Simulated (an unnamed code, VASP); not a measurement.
# NiH in two plane-wave programs

Wanted: the spread between two codes on one cell, functional and k mesh. The cell is taken from a series of runs on this material, whose earlier steps may have relaxed, scaled, displaced or heated it; both programs get it as it stands.

Program: the unnamed code. Level of theory: plane waves, with VASP 6.6.1 beside it; PBEsol. Results are calculated unless marked as measured.

## (1) The starting structure

It takes space group Fm-3m (No. 225, cubic). Conventional cell: a = 3.677 Å, b = 3.677 Å, c = 3.677 Å, α = 90.00°, β = 90.00°, γ = 90.00°. Ni has 6 H at 1.84 Å nearest. Nearest to H lie 6 Ni at 1.84 Å. Farther neighbours are not listed.

## (2) VASP: relaxation of cell and atoms, PBEsol

The relaxed volume is the usual yardstick between codes: in a stiff, nearly cubic crystal its relative difference is about their pressure difference at one cell divided by the bulk modulus.

Lines of VASP's logs that name or quote its potential files are left out.

INCAR reads:

```
SYSTEM = NiH
PREC = Accurate
ENCUT = 600
EDIFF = 1E-07
NELM = 120
ISMEAR = 0
SIGMA = 0.1
LREAL = .FALSE.
ALGO = Normal
GGA = PS
NBANDS = 11
LASPH = .TRUE.
LORBIT = 11
LWAVE = .FALSE.
LCHARG = .FALSE.
ISIF = 3
IBRION = 2
NSW = 80
EDIFFG = -0.005
GGA_COMPAT = .FALSE.
NELMIN = 4
```

POSCAR reads:

```
NiH
1.0
   -1.8386710000      0.0000000000      1.8386710000
    0.0000000000      1.8386710000      1.8386710000
   -1.8386710000      1.8386710000      0.0000000000
Ni H
1 1
Direct
    0.0000000000      0.0000000000      0.0000000000
    0.5000000000      0.5000000000      0.5000000000
```

KPOINTS reads:

```
Automatic mesh
0
Gamma
18 18 18
0 0 0
```

The projector-augmented-wave data sets are Ni and H (PBE family, release 64).

Launch:

```
> mpirun -np 1 vasp_std
```

Numbers of over 12 decimals in the logs are rounded to 6 here.

Log:

```text
[banner, memory and clock lines left out]
running    1 mpi-ranks, on    1 nodes
 distrk:  each k-point on    1 cores,    1 groups
 distr:  one band on    1 cores,    1 groups

 POSCAR found type information on POSCAR NiH
 POSCAR found :  2 types and       2 ions
|                                                                             |
|               ----> ADVICE to this user running VASP <----                  |
|                                                                             |
|     You enforced a specific xc type in the INCAR file but a different       |
|     [... a line on the potential file left out ...]
|     I HOPE YOU KNOW WHAT YOU ARE DOING!                                     |
|                                                                             |

 LDA part: xc-table for (Slater+PW92), standard interpolation
 POSCAR, INCAR and KPOINTS ok, starting setup
 FFT: planning ... GRIDC
 FFT: planning ... GRID_SOFT
 FFT: planning ... GRID
 WAVECAR not read
 entering main loop
       N       E                     dE             d eps       ncg     rms          rms(c)
DAV:   1     0.346377237106E+02    0.34638E+02   -0.56444E+03  4405   0.139E+03
DAV:   2    -0.966969987837E+01   -0.44307E+02   -0.41459E+02  4392   0.201E+02
DAV:   3    -0.108285706057E+02   -0.11589E+01   -0.11417E+01  4784   0.387E+01
DAV:   4    -0.108384253399E+02   -0.98547E-02   -0.98524E-02  4728   0.321E+00
DAV:   5    -0.108386521324E+02   -0.22679E-03   -0.22679E-03  4822   0.472E-01    0.114E+01
DAV:   6    -0.101483026708E+02    0.69035E+00   -0.17806E+01  4920   0.616E+01    0.643E+00
DAV:   7    -0.970983197400E+01    0.43847E+00   -0.33178E+00  4920   0.264E+01    0.240E+00
DAV:   8    -0.969076525844E+01    0.19067E-01   -0.30223E-02  5960   0.143E+00    0.599E-01
DAV:   9    -0.968947466493E+01    0.12906E-02   -0.24802E-03  5622   0.393E-01    0.140E-01
DAV:  10    -0.968940665564E+01    0.68009E-04   -0.21138E-04  6072   0.106E-01    0.117E-02
DAV:  11    -0.968940459007E+01    0.20656E-05   -0.63344E-06  4939   0.209E-02    0.139E-02
DAV:  12    -0.968940348244E+01    0.11076E-05   -0.89347E-07  4864   0.116E-02    0.389E-04
DAV:  13    -0.968940343640E+01    0.46044E-07   -0.58774E-09  2304   0.868E-04
   1 F= -.96894034E+01 E0= -.96876871E+01  d E =-.968940E+01
 curvature:   0.00 expect dE= 0.000E+00 dE for cont linesearch  0.000E+00
 trial: gam= 0.00000 g(F)=  0.280E-61 g(S)=  0.717E-03 ort = 0.000E+00 (trialstep = 0.100E+01)
 search vector abs. value=  0.717E-03
 bond charge predicted
       N       E                     dE             d eps       ncg     rms          rms(c)
DAV:   1    -0.969887770551E+01   -0.94742E-02   -0.13466E-01  4965   0.590E+00    0.802E-01
DAV:   2    -0.969325338595E+01    0.56243E-02   -0.13554E-01  4911   0.525E+00    0.385E-01
DAV:   3    -0.968993041943E+01    0.33230E-02   -0.23331E-02  4884   0.224E+00    0.121E-01
DAV:   4    -0.968967960536E+01    0.25081E-03   -0.36078E-04  4739   0.150E-01    0.139E-02
DAV:   5    -0.968968024005E+01   -0.63470E-06   -0.59539E-06  5167   0.234E-02    0.767E-03
DAV:   6    -0.968968001613E+01    0.22392E-06   -0.43501E-07  4803   0.101E-02    0.114E-03
DAV:   7    -0.968967997035E+01    0.45778E-07   -0.49357E-08  2241   0.236E-03
   2 F= -.96896800E+01 E0= -.96879848E+01  d E =-.276534E-03
 trial-energy change:   -0.000277  1 .order   -0.000274   -0.000717    0.000169
 step:   0.8119(harm=  0.8092)  dis= 0.00000  next Energy=    -9.689696 (dE=-0.292E-03)
 bond charge predicted
       N       E                     dE             d eps       ncg     rms          rms(c)
DAV:   1    -0.969002243719E+01   -0.34242E-03   -0.47753E-03  4965   0.112E+00    0.150E-01
DAV:   2    -0.968982175890E+01    0.20068E-03   -0.47694E-03  4905   0.981E-01    0.720E-02
DAV:   3    -0.968970553925E+01    0.11622E-03   -0.81720E-04  4902   0.421E-01    0.234E-02
DAV:   4    -0.968969599852E+01    0.95407E-05   -0.13905E-05  4759   0.294E-02    0.258E-03
DAV:   5    -0.968969614543E+01   -0.14691E-06   -0.15083E-07  4591   0.408E-03    0.150E-03
DAV:   6    -0.968969629485E+01   -0.14942E-06   -0.17314E-08  2229   0.179E-03    0.196E-04
DAV:   7    -0.968969629835E+01   -0.34906E-08   -0.19334E-09  2181   0.491E-04
   3 F= -.96896963E+01 E0= -.96879971E+01  d E =-.292862E-03
 curvature:  -0.40 expect dE=-0.376E-07 dE for cont linesearch -0.376E-07
 trial: gam= 0.00000 g(F)=  0.748E-61 g(S)=  0.928E-07 ort =-0.816E-05 (trialstep = 0.962E+00)
 search vector abs. value=  0.929E-07
 reached required accuracy - stopping structural energy minimisation
```

Parts of OUTCAR (step 2):

```text
ion  position               nearest neighbor table
   1  0.000  0.000  0.000-   2 1.84   2 1.84   2 1.84   2 1.84   2 1.84   2 1.84
   2  0.500  0.500  0.500-   1 1.84   1 1.84   1 1.84   1 1.84   1 1.84   1 1.84

  LATTYP: Found a face centered cubic cell.
 ALAT       =     3.6773420000

 Subroutine GETGRP returns: Found 48 space group operations
 (whereof 48 operations were pure point group operations)

The static configuration has the point symmetry O_h .

 Found    195 irreducible k-points:

   k-points           NKPTS =    195   k-points in BZ     NKDIM =    195   number of bands    NBANDS=     11

   dimension x,y,z NGX =    24 NGY =   24 NGZ =   24
   dimension x,y,z NGXF=    48 NGYF=   48 NGZF=   48

   ENCUT  =  600.0 eV  44.10 Ry    6.64 a.u.   5.19  5.19  5.19*2*pi/ulx,y,z

   NELECT =      11.0000    total number of electrons

 k-points in reciprocal lattice and weights: Automatic mesh
   0.00000000  0.00000000  0.00000000       0.000
   0.05555556  0.00000000  0.00000000       0.001
   0.11111111  0.00000000  0.00000000       0.001
   0.16666667  0.00000000  0.00000000       0.001
   0.22222222  0.00000000  0.00000000       0.001
   0.27777778  0.00000000  0.00000000       0.001
   0.33333333  0.00000000  0.00000000       0.001
   0.38888889  0.00000000  0.00000000       0.001
   0.44444444  0.00000000  0.00000000       0.001
[...]
-0.27777778  0.44444444  0.22222222       0.004
  -0.27777778  0.50000000  0.22222222       0.002

 average (electrostatic) potential at core
       1 -81.5561       2 -27.9238

 E-fermi :   9.4839

 k-point     1 :       0.0000    0.0000    0.0000
  band No.  band energies     occupation
    ...
      2       7.3806      2.00000
      3       7.3806      2.00000
      4       7.3806      2.00000
      5       8.2445      2.00000
      6       8.2445      2.00000
      7      24.6745      0.00000
      8      30.7705      0.00000
      9      30.8783      0.00000
     10      30.8783      0.00000
     11      30.8783      0.00000

 k-point     2 :       0.0556    0.0000    0.0000
  band No.  band energies     occupation
    ...
      2       7.3460      2.00000
      3       7.4050      2.00000
      4       7.4050      2.00000
      5       8.2295      2.00000
      6       8.2295      2.00000
      7      24.0967      0.00000
      8      30.0482      0.00000
      9      30.7919      0.00000
     10      30.7919      0.00000
     11      31.2252      0.00000

 k-point     3 :       0.1111    0.0000    0.0000
  band No.  band energies     occupation
    ...
      2       7.2438      2.00000
      3       7.4653      2.00000
      4       7.4653      2.00000
      5       8.1978      2.00000
      6       8.1978      2.00000
      7      22.6794      0.00000
      8      28.6275      0.00000
      9      30.5838      0.00000
     10      30.5838      0.00000
     11      32.1657      0.00000

  Total        0.0011327      0.0011327      0.0011327     -0.0000000      0.0000000     -0.0000000
  in kB        0.1468311      0.1468311      0.1468311     -0.0000000      0.0000000     -0.0000000
  external PRESSURE =       0.1468311 kB  Pullay stress =       0.0000000 kB

  energy-cutoff  :      600.00
  volume of cell :       12.36
      direct lattice vectors                 reciprocal lattice vectors
    -1.835086987 -0.000000000  1.835086987    -0.272466648 -0.272466648  0.272466648
    -0.000000000  1.835086987  1.835086987     0.272466648  0.272466648  0.272466648
    -1.835086987  1.835086987  0.000000000    -0.272466648  0.272466648 -0.272466648

 POSITION                                       TOTAL-FORCE (eV/Angst)
 -----------------------------------------------------------------------------------
     -0.00000      0.00000      0.00000         0.000000      0.000000     -0.000000
     -1.83509      1.83509      1.83509        -0.000000     -0.000000      0.000000
 -----------------------------------------------------------------------------------
    total drift:                                0.000000      0.000000     -0.000000

  FREE ENERGIE OF THE ION-ELECTRON SYSTEM (eV)
  ---------------------------------------------------
  free  energy   TOTEN  =        -9.6896962983 eV

  energy  without entropy=       -9.6862979987  energy(sigma->0) =       -9.68799715

 reached required accuracy - stopping structural energy minimisation

 total charge
# of ion       s       p       d       tot
------------------------------------------
    1        0.420   0.552   8.511   9.482
    2        0.490   0.039   0.000   0.528
--------------------------------------------------
tot          0.910   0.590   8.511  10.011

[... 3 further parts left out ...]
```

This run has no spin polarisation, so a moment on Ni, if there is one, isn't seen. Its electron count is odd, so without a moment it is a metal by construction. The run keeps the 48 symmetry operations of its start, so it cannot find a distortion of lower symmetry.

## (3) the unnamed code: relaxation of cell and atoms, PBEsol

The unnamed code runs on its default PAW (the set named soft_2) files.

The same cell, functional, mesh and smearing now go to the unnamed code, which takes its cutoff from its data sets.

input.yaml reads:

```yaml
crystal:
  lattice:
    - [-1.83867125, 0.0, 1.83867125]
    - [0.0, 1.83867125, 1.83867125]
    - [-1.83867125, 1.83867125, 0.0]
  atoms:
    - { symbol: Ni, position: [0.0, 0.0, 0.0] }
    - { symbol: H, position: [0.5, 0.5, 0.5] }
kpoints:
  mp_grid: { grid: [18, 18, 18] }
hamiltonian:
  xc: pbesol
scf:
  occupations: { method: gaussian, width: 0.1 }
output:
  forces: true
  stress: true
  eigenvalues: true
relax:
  adjacent_minimum: "off"
  f_tol: 0.005
  max_steps: 80
  cell: { stress_tol: 0.05 }
```

Launch:

```
> dft run input.yaml --threads 2 --pin off --max-ram 5120MiB --backend cpu --events-out ev --progress --plain --runs-dir out
```

Log:

```text
Engine: dft, x86_64-unknown-linux-gnu
Pseudopotentials: kind: paw
Pseudopotential: Ni, paw, valence charge 18, recommended cutoff 420 eV (normal), Ni.paw
Pseudopotential: H, paw, valence charge 1, recommended cutoff 420 eV (normal), H.paw
Functional definition: PBEsol
  exchange = pbesol_x
  correlation = pbesol_c
Crystal: 2 atoms, lattice volume = 12.432 Å³
Basis set: ecut = 420 eV, 259 PW (Γ), exchange–correlation on 36×36×36 points (8 copies of the dense FFT grid, shifted against one another)
Bands: 14, of which v1, the nominal top of the filled ones, is band 10 counted from 1 (9 counted from 0)
Symmetry: 48 space group operations
Space group: Fm-3m (ITA 225), of the structure as read, at distance tolerance 2.3e-5 Å
k-points: 195 of 5832
Non-local potential: Ni, projectors of the file, l = 0: 3, l = 1: 2, l = 2: 3, l = 3: 1
Non-local potential: H, projectors of the file, l = 0: 2, l = 1: 1
PAW form: soft (Blöchl's): semilocal exchange-correlation on the pseudo side does not see the compensation charge
PAW frozen core: Ni, regenerated for the run's functional, and the local potential with it (the file was generated under x = pbe(κ = 0.804, μ = 0.219515), c = pbe(β = 0.066725))
PAW one-centre angular grid: Ni, 590 points (default); XC on 64 Gauss nodes
PAW one-centre angular grid: H, 110 points (default); XC on 64 Gauss nodes
Initial density: superposition of atomic densities (neutral atoms: chi_scale 0, normalization atom), corrected by the library's trained network
Initial wavefunctions: pseudopotential atomic-orbital guess
Functional: x = pbesol(κ = 0.804, μ = 0.123457), c = pbesol(β = 0.046)
SCF iter   1: F=—  HF=-5820.862194 eV  |F-HF|=—  |Δ(HF+E_count)|=         —  Δρ=1.78e-2  dr2=1.79e-2  ethr=1.77e-3  ⟨swp⟩=5.0  Hψ=13484  notcnv=0
preconditioner: auto → none  [metal: Δε(μ)=0.045 eV  Ē_g=14.334 eV  σ=0.100 eV  W_gap=0.25  n_scr=0 (ndim 8)  ℏωp=34.9 eV  f_vac=0.000  D(μ)=0.67/eV (n_scr^D=8)]
SCF iter   2: F=—  HF=-5820.857671 eV  |F-HF|=—  |Δ(HF+E_count)|=   4.52e-3  Δρ=3.30e-3  dr2=6.78e-4  ethr=9.42e-5  ⟨swp⟩=2.6  Hψ=5570  notcnv=0  defer=20
SCF iter   3: F=—  HF=-5820.857663 eV  |F-HF|=—  |Δ(HF+E_count)|=   7.18e-6  Δρ=1.19e-3  dr2=9.56e-5  ethr=3.57e-6  ⟨swp⟩=1.6  Hψ=3129  notcnv=0  defer=20
SCF iter   4: F=—  HF=-5820.857663 eV  |F-HF|=—  |Δ(HF+E_count)|=   5.99e-8  Δρ=9.71e-5  dr2=5.83e-7  ethr=5.03e-7  ⟨swp⟩=2.0  Hψ=3117  notcnv=0  defer=20
iter 5 did not close the SCF: its close was put off for the readings that it lacked (scf_convergence_deferred on its scf_iter line)
SCF iter   5: F=-5820.857663 eV  HF=-5820.857663 eV  |F-HF|=1.91e-8  |Δ(HF+E_count)|=   6.18e-8  Δρ=1.51e-5  dr2=1.21e-8  ethr=3.07e-9  ⟨swp⟩=2.1  Hψ=4291  notcnv=0  defer=20
SCF iter   6: F=-5820.857663 eV  HF=-5820.857663 eV  |F-HF|=0.00e0  |Δ(HF+E_count)|=   3.47e-9  Δρ=5.83e-7  dr2=1.20e-11  ethr=6.38e-11  ⟨swp⟩=3.3  Hψ=10374  notcnv=0
SCF 1 converged in 6 iterations: F = -5820.857663 eV  dr2 = 1.20e-11
  greatest PAW one-centre occupation: 1.001 electrons in one spin orbital (limit 2), on the Ni atom at site 0 (counted from 0), in its partial waves of l = 1
relax step   1: F+E_penalty+E_count = -5820.85766332 eV  Δ(F+E_penalty+E_count) = +0.000e0 eV  max|allowed force component| = 1.545e-30 eV/Å  Δτ_max = 0.0000 Å  P = -1.339 GPa  Ω = 12.432 Å³  (6 SCF iters, dr2 threshold 1.00e-7 eV, accepted)
[...]
relax step   2: F+E_penalty+E_count = -5820.85798353 eV  Δ(F+E_penalty+E_count) = -3.202e-4 eV  max|allowed force component| = 2.794e-31 eV/Å  Δτ_max = 0.0000 Å  P = -0.543 GPa  Ω = 12.387 Å³  energy of the carried Pulay correction = +5.617e-5 eV  (6 SCF iters, dr2 threshold 2.00e-7 eV, accepted)
[...]
relax step   3: F+E_penalty+E_count = -5820.85807285 eV  Δ(F+E_penalty+E_count) = -8.932e-5 eV  max|allowed force component| = 3.081e-31 eV/Å  Δτ_max = 0.0000 Å  P = +0.006 GPa  Ω = 12.357 Å³  energy of the carried Pulay correction = +9.436e-5 eV  (6 SCF iters, dr2 threshold 2.00e-7 eV, accepted)
[...]
relax step   4: F+E_penalty+E_count = -5820.85798644 eV  Δ(F+E_penalty+E_count) = +8.641e-5 eV  max|allowed force component| = 1.890e-31 eV/Å  Δτ_max = 0.0000 Å  P = +0.004 GPa  Ω = 12.357 Å³  stress off target by 4.16e-3 GPa  SCF on the basis re-selected at this cell (its energy is not comparable with the rows above)  (8 SCF iters)
basis re-selected at this cell: Δ(F+E_penalty+E_count) = +8.641e-5 eV, ΔP = -0.002 GPa vs the last step (what re-selecting the basis moved, of the pressure what is left beyond the Pulay correction that the steps carried, after the strain that the cell walked since its last selection, with what the two solves' SCF thresholds leave and, on support functions, any second-order correction that the steps lacked; it is no m [...]
SCF converged after 8 iterations
Free energy (F): -5820.857986 eV
Harris-Foulkes:  -5820.857986 eV  (|F-HF|=1.82e-12)
Internal energy: -5820.854620 eV  (E = F + TS)
E sigma→0 (E₀):  -5820.856303 eV
Entropy (-TS):   -0.003366 eV (-1.683 meV/atom)
Fermi energy:    17.413207 eV
--- Per-component energies (eV) ---
  E_band       = -288.416695
  E_kinetic    = 299.294052
  E_local      = -3561.509689  (includes V_loc(G=0)·N_el)
  E_nonlocal   = 642.895654
  E_hartree    = 1492.342961
  E_xc         = -94.101179
  E_vxc        = -121.912420  (∫ρ·V_xc dr)
  E_paw        = -1599.682745  (= ΣΔE_a)
  E_vpaw       = -531.869479  (= ΣTr[D̂ρ^β])
  E_aug_tail   = -0.000735  (compensation charges beyond the density's cutoff)
  E_ewald      = -3000.290228
  E_core_change = 0.197289  (= ΣΔE_core)
  E_smearing   = -0.003366  (= −TS)
  E_closure    = 0.000000  (closes the sum)
  Σ components = -5820.857986   (vs F -5820.857986, Δ=0.00e0)
--- Forces (eV/Å), atoms counted from 1 ---
  atom   1  Ni     0.00000000     0.00000000    -0.00000000
  atom   2  H     -0.00000000    -0.00000000    -0.00000000
  max |Σ_I F_I| component: 5.51e-31 eV/Å
--- Stress (GPa, compression-positive) ---
        0.004160      -0.000000      -0.000000
       -0.000000       0.004160       0.000000
       -0.000000       0.000000       0.004160
  P = ⅓ Tr σ = 0.0042 GPa (0.042 kbar)
--- Band table (eV; the first three rows and the last of 195) ---
  k-point 0: bands = [... 6 lower, 15.2964, 15.2964, 16.1705, 16.1705, 32.5150, 38.5369, 38.7299, 38.7299]
  k-point 1: bands = [... 6 lower, 15.3211, 15.3211, 16.1553, 16.1553, 31.9395, 37.8475, 38.6403, 38.6403]
  k-point 2: bands = [... 6 lower, 15.3819, 15.3819, 16.1234, 16.1234, 30.5291, 36.4446, 38.4264, 38.4264]
  k-point 194: bands = [... 6 lower, 14.6312, 15.9651, 17.1511, 20.7204, 22.1072, 23.5265, 25.3444, 40.0163]
--- Relaxed structure (3 steps of the walk, 3 accepted, 1 SCFs on fresh bases) ---
  F+E_penalty+E_count = -5820.85798644 eV   max|allowed force component| = 1.890e-31 eV/Å   (the final SCF, on the basis selected at the relaxed cell)
  cell:  # Å, volume = 12.3567 Å³
    - [-1.834950, 0, 1.834950]
    - [0, 1.834950, 1.834950]
    - [-1.834950, 1.834950, 0]
  atoms:
    - { symbol: Ni, position: [0, 0, 0] }
    - { symbol: H, position: [0.5, 0.5, 0.5] }
```

It took 2 s on 2 threads of AMD EPYC 9R45 (Zen 5), shared host; peak memory 0.39 GiB.

## (4) Side by side

Known differences besides the potentials themselves: the data sets hold 19 valence electrons in the unnamed code (on its default PAW (the set named soft_2) files) and 11 in VASP; the cutoff is 420 eV in the unnamed code and 600 eV in VASP; the unnamed code makes its cores anew for this functional, VASP keeps those of its PBE data sets; the unnamed code adds a Pulay correction to the stress that steers its cell, VASP none. Total energies have different zeros and are not compared.

Both answers:

| quantity | unnamed code | VASP | difference |
| --- | --- | --- | --- |
| volume (Å³) | 12.36 | 12.36 | -0.02 % |
| edge a after relaxation, in the typed setting (Å) | 2.595 | 2.595 | -0.01 % |

## (5) What came out

```
difference in volume (relaxation of cell and atoms, PBEsol) : -0.022 %
```

In words: The difference in volume is -0.022 % (relaxation of cell and atoms, PBEsol), within the 1.2 % picked in this series as the mark of a large difference, as far as the stopping tolerances let one tell. The data sets hold unlike numbers of valence electrons (19 in the unnamed code and 11 in VASP), so part of the differences may come from the potentials. 1 further pair of this series is not shown here. Such differences can come from data sets, numerical settings and the points named under the comparisons, not from the functional's error against experiment.

[Lines on the potential files, build, host, timing and source positions are cut from VASP's logs without a mark.]

[Logs are printed without paths, hosts, clocks, repeated set-up lines and the standing remarks that a program may print on its own settings, such as how far it seeks lower states.]

[Hosts, paths, dates, database ids (printed as entryN), source tags and the programs' standing remarks are cut or masked in the printed files.]

[VASP runs that did not converge can be left out without a line of their own.]
